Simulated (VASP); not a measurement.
# Settings for KI: relaxation of the cell

KI, P1 (no. 1), 2 atoms in the cell. PBE, relaxation of the cell; PAW potentials I, K_sv (PBE set). VASP 6.6.1.

Wanted: cell lengths a, b, c within 0.2 %; volume within 0.4 %.

The series start from Relaxations run in a row: 2; Cutoff ENCUT (eV): 350; Force threshold EDIFFG (eV/Å): -0.01; Relaxation method: conjugate gradient, POTIM 0.5; Precision mode: Accurate. Each series keeps the choices made before it, and each single choice may use up half of a tolerance. Times cover all steps of a run.

## Relaxations run in a row

| Relaxations run in a row | Cell lengths a, b, c, largest deviation against the largest value | Volume (Å³/atom) | Time (s) |
|---|---|---|---|
| 1 | 0 % | 40.91 | 32 |
| 2 | 0 % | 40.91 | 42 |
| 3 (reference) | 0 % | 40.91 | 41 |

Chosen: 1, the loosest value from which every tighter one stays within half of the tolerance.

## Cutoff ENCUT (eV)

| Cutoff ENCUT (eV) | Cell lengths a, b, c, largest deviation against the largest value | Volume (Å³/atom) | Time (s) |
|---|---|---|---|
| 250 | 0.25 % | 40.7 | 22 |
| 300 | 0.27 % | 40.66 | 27 |
| 350 | 0.13 % | 40.91 | 32 |
| 400 | 0.03 % | 41.01 | 36 |
| 450 | 0.012 % | 41 | 39 |
| 500 (reference) | 0 % | 40.99 | 42 |

Chosen: 400.

## Force threshold EDIFFG (eV/Å)

| Force threshold EDIFFG (eV/Å) | Cell lengths a, b, c, largest deviation against the largest value | Volume (Å³/atom) | Time (s) |
|---|---|---|---|
| -0.05 | 0.15 % | 41.11 | 20 |
| -0.02 | 0.064 % | 41.08 | 32 |
| -0.01 | 0.037 % | 41.01 | 36 |
| -0.005 | 0.037 % | 41.01 | 40 |
| -0.002 (reference) | 0 % | 41.05 | 50 |

Chosen: -0.02.

## Relaxation method

| Relaxation method | Cell lengths a, b, c, largest deviation against the largest value | Volume (Å³/atom) | Time (s) |
|---|---|---|---|
| conjugate gradient, POTIM 0.5 | 0 % | 41.08 | 32 |
| conjugate gradient, POTIM 0.2 | 0.14 % | 41.05 | 37 |
| conjugate gradient, POTIM 1.0 | 0.17 % | 41.03 | 27 |
| quasi-Newton, POTIM 0.5 | 0.047 % | 41.05 | 26 |
| quasi-Newton, POTIM 0.5, at least 5 electronic steps | 0.047 % | 41.05 | 24 |
| velocity quench, POTIM 0.1 | 0.15 % | 40.93 | 31 |

Chosen: conjugate gradient, POTIM 0.5; no other choice that stays within half of the tolerance saves 30 % of the time.

## Precision mode

| Precision mode | Cell lengths a, b, c, largest deviation against the largest value | Volume (Å³/atom) | Time (s) |
|---|---|---|---|
| Accurate | 0 % | 41.08 | 32 |
| Normal | 0.0018 % | 41.08 | 17 |
| High | 0.0032 % | 41.08 | 23 |

Chosen: Normal, the fastest of those that stay within half of the tolerance.

## All choices together

| Input | Cell lengths a, b, c, largest deviation against the largest value | Volume (Å³/atom) | Time (s) |
|---|---|---|---|
| EDIFF and PREC left to the program (naive) | no result | no result | 63 |
| chosen settings | 0.08 % | 41.08 | 17 |
| reference settings throughout | 0 % | 41.03 | 58 |

The tolerance is met.

Values of the reference run: Cell lengths a, b, c: 4.346, 4.346, 4.346 Å.

## The input

INCAR.step1:
```
SYSTEM = KI
PREC = Normal ; ENCUT = 400
EDIFF = 1E-7 ; ISMEAR = 0
SIGMA = 0.05 ; LREAL = .False.
LASPH = .True. ; NELM = 100
ALGO = Normal ; LWAVE = .False.
LCHARG = .False. ; IBRION = 2
NSW = 60 ; ISIF = 3
EDIFFG = -0.02 ; POTIM = 0.5
ISYM = 0 ; KPAR = 4
```

INCAR.step2, as INCAR.step1 but for:
```
- IBRION = 2
- NSW = 60
- ISIF = 3
- EDIFFG = -0.02
- POTIM = 0.5
+ NSW = 0
+ ISIF = 2
```

KPOINTS:
```
k-points
0
Gamma
  5 5 5
```

POSCAR.step1:
```
KI
1.0
    4.3935040000     -0.0126410000     -0.0054210000
   -0.0126410000      4.4228940000      0.0269740000
   -0.0054210000      0.0269740000      4.3945010000
I K
1 1
Direct
    0.5066550000      0.4996620000      0.4995320000
   -0.0066550000      0.0003380000      0.0004680000
```

POSCAR.step2:
```
KI
1.0
    4.3486950714     -0.0089341776     -0.0047999954
   -0.0090265144      4.3445534494      0.0177968494
   -0.0048051765      0.0176232549      4.3489192373
I K
1 1
Direct
    0.5048963247      0.4996618543      0.4996168414
    0.9951036753      0.0003381457      0.0003831586
```

Commands (each step's output is kept before the next begins):
```
cat potpaw_PBE.64/I/POTCAR potpaw_PBE.64/K_sv/POTCAR > POTCAR
cp INCAR.step1 INCAR
cp POSCAR.step1 POSCAR
mpirun -np 4 vasp_std > vasp.out
cp CONTCAR POSCAR
cp INCAR.step2 INCAR
cp POSCAR.step2 POSCAR
mpirun -np 4 vasp_std > vasp.out
```

Limits: the start was distorted on purpose (volume up by 6 %, random strain, atoms moved at random), so the space group given is the start's and not the crystal's.

The chosen input took VASP 6.6.1 17 s on 4 cores (AMD EPYC 9R45 (Zen 5)), a shared host.

## An input that fails: cell relaxed at a low cutoff

It runs to its end, but against the unchanged starting input it is off by 0.27 % in the cell lengths a, b, c, 0.68 % in the volume.

Changes against the starting input:
```
(all steps)
- PREC = Accurate
- ENCUT = 350
+ PREC = Low
+ ENCUT = 250
(POSCAR.step3)
-    4.3422183038     -0.0003814893     -0.0022824682
-   -0.0005289128      4.3398027699     -0.0023538308
-   -0.0022953302     -0.0026322128      4.3422250242
+    4.3306766285      0.0001478749     -0.0020521318
+    0.0000044682      4.3334932754     -0.0035608312
+   -0.0020650151     -0.0038322889      4.3306744520
-    0.5008181654      0.4997318587      0.4998370981
-    0.9991818346      0.0002681413      0.0001629019
+    0.5008480411      0.4997567462      0.4998601701
+    0.9991519589      0.0002432538      0.0001398299
```
